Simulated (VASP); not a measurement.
# GdPd3 with r2SCAN + rVV10 + U: from relaxation to properties, part 10 of 23

Aim: relax GdPd3 with r2SCAN + rVV10 + U, compute its properties on that cell and hold them against experiment. The start is a cell from a database of measured crystal structures.

VASP 6.6.1, plane waves and PAW; the level of theory is named at each step.

So far. Step 5 (Magnetic order: antiferromagnetic, q = (1/2, 1/2, 0)): The energy lies -3.8 meV an atom from the first pattern. The run ends antiferromagnetic with a largest moment of 6.86 μB, and the mesh shows no gap. Step 6 (The orders side by side): The session goes on in the lowest magnetic state found: antiferromagnetic, q = (1/2, 1/2, 1/2). The next one lies 3.2 meV an atom higher.

The database entry behind the starting cell differs from later determinations by our own check (about 0.3 % short), so it need not match the best structure at ambient conditions.

## (7) Relaxing cell and atoms (r2SCAN + rVV10 + U) (continued)

Level of this step: r2SCAN with rVV10, DFT+U (Gd f 5 eV), spin-polarised from an antiferromagnetic start; plane waves and PAW (Gd, Pd) (VASP).

From OUTCAR (step 7):

```text
   NELECT =      96.0000    total number of electrons

atom =   1  type =  1  l = 3

 onsite density matrix

spin component  1

  0.9918 -0.0000 -0.0001  0.0000  0.0000 -0.0000  0.0000
 -0.0000  0.9926  0.0000 -0.0000 -0.0000  0.0000  0.0000
 -0.0001  0.0000  0.9918 -0.0000  0.0000  0.0000  0.0000
  0.0000 -0.0000 -0.0000  0.9917  0.0000  0.0000 -0.0000
  0.0000 -0.0000  0.0000  0.0000  0.9918  0.0000  0.0001
 -0.0000  0.0000  0.0000  0.0000  0.0000  0.9919  0.0000
  0.0000  0.0000  0.0000 -0.0000  0.0001  0.0000  0.9918

spin component  2

  0.0053  0.0000 -0.0013 -0.0000  0.0000 -0.0000 -0.0000
  0.0000  0.0057  0.0000 -0.0000  0.0000  0.0000 -0.0000
 -0.0013  0.0000  0.0060 -0.0000  0.0000 -0.0000 -0.0000
 -0.0000 -0.0000 -0.0000  0.0043  0.0000  0.0000  0.0000
  0.0000  0.0000  0.0000  0.0000  0.0060 -0.0000  0.0013
 -0.0000  0.0000 -0.0000  0.0000 -0.0000  0.0071  0.0000
 -0.0000 -0.0000 -0.0000  0.0000  0.0013  0.0000  0.0053

 occupancies and eigenvectors

  o =  0.0043  v =  0.0000  0.0000  0.0000  0.0000  0.0000  0.0000  0.0000 -0.0000  0.0000 -0.0000 -1.0000 -0.0001  0.0000  0.0002      0.0000  0.0000  0.0000  0.0000  0.0000  0.0000  0.0000  0.0000  0.0000  0.0000  0.0000  0.0000  0.0000  0.0000
  o =  0.0043  v =  0.0000  0.0000  0.0000  0.0000  0.0000  0.0000  0.0000  0.0000  0.0000  0.0000  0.0002 -0.6124  0.0000  0.7906      0.0000  0.0000  0.0000  0.0000  0.0000  0.0000  0.0000  0.0000  0.0000  0.0000  0.0000  0.0000  0.0000  0.0000
  o =  0.0043  v =  0.0000  0.0000  0.0000  0.0000  0.0000  0.0000  0.0000  0.7906 -0.0000  0.6124 -0.0000  0.0000  0.0000 -0.0000      0.0000  0.0000  0.0000  0.0000  0.0000  0.0000  0.0000  0.0000  0.0000  0.0000  0.0000  0.0000  0.0000  0.0000
  o =  0.0057  v =  0.0000  0.0000  0.0000  0.0000  0.0000  0.0000  0.0000  0.0000  1.0000 -0.0000  0.0000  0.0000  0.0000 -0.0000      0.0000  0.0000  0.0000  0.0000  0.0000  0.0000  0.0000  0.0000  0.0000  0.0000  0.0000  0.0000  0.0000  0.0000
  o =  0.0071  v =  0.0000  0.0000  0.0000  0.0000  0.0000  0.0000  0.0000 -0.0000  0.0000  0.0000 -0.0000  0.7906 -0.0003  0.6124      0.0000  0.0000  0.0000  0.0000  0.0000  0.0000  0.0000  0.0000  0.0000  0.0000  0.0000  0.0000  0.0000  0.0000
  o =  0.0071  v =  0.0000  0.0000  0.0000  0.0000  0.0000  0.0000  0.0000 -0.6124  0.0000  0.7906 -0.0000 -0.0000  0.0001 -0.0000      0.0000  0.0000  0.0000  0.0000  0.0000  0.0000  0.0000  0.0000  0.0000  0.0000  0.0000  0.0000  0.0000  0.0000
  o =  0.0071  v =  0.0000  0.0000  0.0000  0.0000  0.0000  0.0000  0.0000 -0.0000  0.0000  0.0001 -0.0000 -0.0002 -1.0000 -0.0002      0.0000  0.0000  0.0000  0.0000  0.0000  0.0000  0.0000  0.0000  0.0000  0.0000  0.0000  0.0000  0.0000  0.0000
  o =  0.9917  v = -0.7906 -0.0000 -0.6124  0.0000  0.0000 -0.0000  0.0000  0.0000  0.0000  0.0000  0.0000  0.0000  0.0000  0.0000      0.0000  0.0000  0.0000  0.0000  0.0000  0.0000  0.0000  0.0000  0.0000  0.0000  0.0000  0.0000  0.0000  0.0000
  o =  0.9917  v =  0.0000 -0.0000 -0.0000  0.0107 -0.6123  0.0000  0.7905  0.0000  0.0000  0.0000  0.0000  0.0000  0.0000  0.0000      0.0000  0.0000  0.0000  0.0000  0.0000  0.0000  0.0000  0.0000  0.0000  0.0000  0.0000  0.0000  0.0000  0.0000
  o =  0.9917  v =  0.0000 -0.0000  0.0000  0.9999  0.0065 -0.0000 -0.0084  0.0000  0.0000  0.0000  0.0000  0.0000  0.0000  0.0000      0.0000  0.0000  0.0000  0.0000  0.0000  0.0000  0.0000  0.0000  0.0000  0.0000  0.0000  0.0000  0.0000  0.0000
  o =  0.9919  v =  0.0000 -0.0000  0.0000 -0.0000  0.0029 -1.0000  0.0023  0.0000  0.0000  0.0000  0.0000  0.0000  0.0000  0.0000      0.0000  0.0000  0.0000  0.0000  0.0000  0.0000  0.0000  0.0000  0.0000  0.0000  0.0000  0.0000  0.0000  0.0000
  o =  0.9919  v =  0.6124 -0.0000 -0.7906  0.0000  0.0000 -0.0000  0.0000  0.0000  0.0000  0.0000  0.0000  0.0000  0.0000  0.0000      0.0000  0.0000  0.0000  0.0000  0.0000  0.0000  0.0000  0.0000  0.0000  0.0000  0.0000  0.0000  0.0000  0.0000
[...]
o =  0.9917  v =  0.0000  0.0000  0.0000  0.0000  0.0000  0.0000  0.0000  0.0000  0.0000  0.0000  0.0203  0.6122  0.0000 -0.7904      0.0000  0.0000  0.0000  0.0000  0.0000  0.0000  0.0000  0.0000  0.0000  0.0000  0.0000  0.0000  0.0000  0.0000
  o =  0.9917  v =  0.0000  0.0000  0.0000  0.0000  0.0000  0.0000  0.0000  0.0000  0.0000  0.0000 -0.9998  0.0124  0.0000 -0.0160      0.0000  0.0000  0.0000  0.0000  0.0000  0.0000  0.0000  0.0000  0.0000  0.0000  0.0000  0.0000  0.0000  0.0000
  o =  0.9919  v =  0.0000  0.0000  0.0000  0.0000  0.0000  0.0000  0.0000  0.0001  0.0000 -0.0001  0.0000  0.0169  0.9998  0.0131      0.0000  0.0000  0.0000  0.0000  0.0000  0.0000  0.0000  0.0000  0.0000  0.0000  0.0000  0.0000  0.0000  0.0000
  o =  0.9919  v =  0.0000  0.0000  0.0000  0.0000  0.0000  0.0000  0.0000 -0.6124  0.0000  0.7906 -0.0000 -0.0000  0.0001 -0.0000      0.0000  0.0000  0.0000  0.0000  0.0000  0.0000  0.0000  0.0000  0.0000  0.0000  0.0000  0.0000  0.0000  0.0000
  o =  0.9919  v =  0.0000  0.0000  0.0000  0.0000  0.0000  0.0000  0.0000 -0.0000  0.0000  0.0000 -0.0000  0.7904 -0.0214  0.6122      0.0000  0.0000  0.0000  0.0000  0.0000  0.0000  0.0000  0.0000  0.0000  0.0000  0.0000  0.0000  0.0000  0.0000
  o =  0.9926  v =  0.0000  0.0000  0.0000  0.0000  0.0000  0.0000  0.0000  0.0000  1.0000 -0.0000  0.0000 -0.0000 -0.0000  0.0000      0.0000  0.0000  0.0000  0.0000  0.0000  0.0000  0.0000  0.0000  0.0000  0.0000  0.0000  0.0000  0.0000  0.0000

 E-fermi :   7.5247

 spin component 1
 k-point     1 :       0.0000    0.0000    0.0000
  band No.  band energies     occupation
    ...
     42       7.1223      1.00768
     43       7.1223      1.00768
     44       7.4606      0.75635
     45       7.4606      0.75635
     46       7.4606      0.75633
     47       8.4356     -0.00000
     48       9.8644     -0.00000
     49       9.8644     -0.00000
     50       9.8644     -0.00000
     51      10.3605     -0.00000
    ...

 k-point     2 :       0.1429    0.0000    0.0000
  band No.  band energies     occupation
    ...
     42       6.8587      1.00001
     43       7.1299      1.00869
     44       7.1912      1.01999
     45       7.1912      1.01999
     46       7.3943      0.94198
     47       7.6548      0.05860
     48       9.3830     -0.00000
     49       9.8579     -0.00000
     50       9.8579     -0.00000
     51      10.3917     -0.00000
    ...

  Total       -0.0287700     -0.0287700     -0.0287700      0.0000000     -0.0000000      0.0000000
  in kB       -0.3333785     -0.3333785     -0.3333785      0.0000000     -0.0000000      0.0000000
  external PRESSURE =      -0.3333785 kB  Pullay stress =       0.0000000 kB

 POSITION                                       TOTAL-FORCE (eV/Angst)
 -----------------------------------------------------------------------------------
      0.00000      0.00000      0.00000        -0.000000      0.000000     -0.000000
      4.10419     -0.00000      0.00000         0.000000     -0.000000      0.000000
      8.20838      2.05210      2.05210        -0.000000      0.000000     -0.000000
      4.10419      2.05210      2.05210        -0.000000     -0.000000      0.000000
      2.05210     -0.00000      2.05210         0.000000      0.000000      0.000000
      6.15629     -0.00000      2.05210         0.000000      0.000000      0.000000
      2.05210      2.05210      0.00000        -0.000000      0.000000     -0.000000
      6.15629      2.05210      0.00000        -0.000000     -0.000000     -0.000000
 -----------------------------------------------------------------------------------
    total drift:                                0.000000     -0.000000      0.000000

  FREE ENERGIE OF THE ION-ELECTRON SYSTEM (eV)
  ---------------------------------------------------
  free  energy   TOTEN  =      -223.5385318815 eV

  energy  without entropy=     -223.5478505258  energy(sigma->0) =     -223.54163810

 reached required accuracy - stopping structural energy minimisation

 magnetization (x)
# of ion       s       p       d       f       tot
--------------------------------------------------
    1        0.001  -0.125   0.083   6.899   6.858
    2       -0.001   0.125  -0.083  -6.899  -6.858
    3        0.000   0.000   0.000   0.000   0.000
    4        0.000   0.000   0.000   0.000   0.000
    5        0.000   0.000   0.000   0.000   0.000
    6        0.000   0.000   0.000   0.000   0.000
    7        0.000   0.000   0.000   0.000   0.000
    8        0.000   0.000   0.000   0.000   0.000
--------------------------------------------------
tot          0.000   0.000  -0.000   0.000  -0.000

[... 6 parts as in an earlier step ...]

[... 11 further parts left out ...]
```

CONTCAR:

```
GdPd3
   1.00000000000000
     8.2083815630323080    0.0000000000000000    0.0000000000000000
     4.1041907815161540    4.1041907815161540    0.0000000000000000
     4.1041907815161540   -0.0000000000000000    4.1041907815161540
  Gd              Pd
     2     6
Direct
     0.0000000000000000    0.0000000000000000    0.0000000000000000
     0.5000000000000000    0.0000000000000000    0.0000000000000000
     0.5000000000000000    0.5000000000000000    0.5000000000000000
     0.0000000000000000    0.5000000000000000    0.5000000000000000
     0.0000000000000000    0.0000000000000000    0.5000000000000000
     0.5000000000000000    0.0000000000000000    0.5000000000000000
     0.0000000000000000    0.5000000000000000    0.0000000000000000
     0.5000000000000000    0.5000000000000000    0.0000000000000000
```

The magnetic order is the lowest of the few collinear ones that converged above; longer or canted patterns were not tried. The cell is doubled for it, so bands and modes from the zone boundary of the chemical cell fold onto Γ and the labels are those of the larger cell. The run keeps the 48 symmetry operations of its start, so it cannot find a distortion of lower symmetry.

The steps of the relaxation:

```tsv
step	energy less that of the first step (eV)	largest force (eV/Å)	pressure (GPa)	volume (Å³)
1	0.0000	0.0000	2.67	135.83
2	0.0124	0.0000	-3.12	141.48
3	-0.0198	0.0000	-0.03	138.27
```

```tsv
cell as run	before	after	change
a (Å)	8.160	8.208	+0.6 %
b (Å)	5.770	5.804	+0.6 %
c (Å)	5.770	5.804	+0.6 %
volume (Å³/atom)	16.98	17.28	+1.8 %
```

Final coordinates:

```cif
data_structure
_symmetry_space_group_name_H-M 'P 1'
_symmetry_Int_Tables_number 1
_cell_length_a 8.2084
_cell_length_b 5.8042
_cell_length_c 5.8042
_cell_angle_alpha 60.000
_cell_angle_beta 45.000
_cell_angle_gamma 45.000
_cell_volume 138.27
loop_
_atom_site_label
_atom_site_type_symbol
_atom_site_fract_x
_atom_site_fract_y
_atom_site_fract_z
_atom_site_occupancy
Gd1 Gd 0.00000 0.00000 0.00000 1
Gd2 Gd 0.50000 0.00000 0.00000 1
Pd3 Pd 0.50000 0.50000 0.50000 1
Pd4 Pd 0.00000 0.50000 0.50000 1
Pd5 Pd 0.00000 0.00000 0.50000 1
Pd6 Pd 0.50000 0.00000 0.50000 1
Pd7 Pd 0.00000 0.50000 0.00000 1
Pd8 Pd 0.50000 0.50000 0.00000 1
```

Numbers from this step:

| Item | Value |
| --- | --- |
| irreducible k-points | 20 |
| symmetry operations | 48 |
| free energy (TOTEN) | -223.5385 eV |
| energy at zero smearing | -223.5416 eV |
| Fermi energy | 7.525 eV |
| pressure | -0.03334 GPa |
| SCF cycles over all ionic steps | 50 |

It ends with forces that vanish by symmetry and a pressure of -0.03 GPa.

Measured cost of this study's runs, whether or not they are used above (VASP, r2SCAN+U+rVV10, spin-polarised, GdPd3, cutoff 450 eV), all on 8 MPI ranks of Intel Xeon 6975P-C (Granite Rapids), shared host:

| run | atoms | k-mesh | runs | wall time |
| --- | --- | --- | --- | --- |
| SCF | 4 | 6×6×6 | 1 | 52 s |
| SCF | 8 | 6×6×3 | 1 | 2.7 min |
| SCF | 8 | 6×6×6 | 2 | 4.2 to 5.2 min each |
| cell relaxation | 8 | 7×7×7 | 2 | 5.6 to 14 min each |
| SCF | 8 | 7×7×7 | 8 | 2.9 to 8.9 min each |
| SCF and bands | 8 | 7×7×7 | 1 | 17 min |
| SCF and DOS | 8 | 10×10×10 | 1 | 11 min |
| finite displacements | 8 | 7×7×7 | 1 | 44 min |

(Continued in part 11 of 23.)

[Lines on the potential files, build, host, timing and source positions are cut from VASP's logs without a mark.]

[Logs are printed without paths, hosts, clocks, repeated set-up lines and the standing remarks that a program may print on its own settings, such as how far it seeks lower states.]

[Hosts, paths, dates, database ids (printed as entryN), source tags and the programs' standing remarks are cut or masked in the printed files.]

[A measured line is paired with the nearest computed mode of its activity, which favours agreement.]

[In band tables of VASP the shares of atoms and orbitals are scaled to a sum of 1 inside the atoms' spheres.]
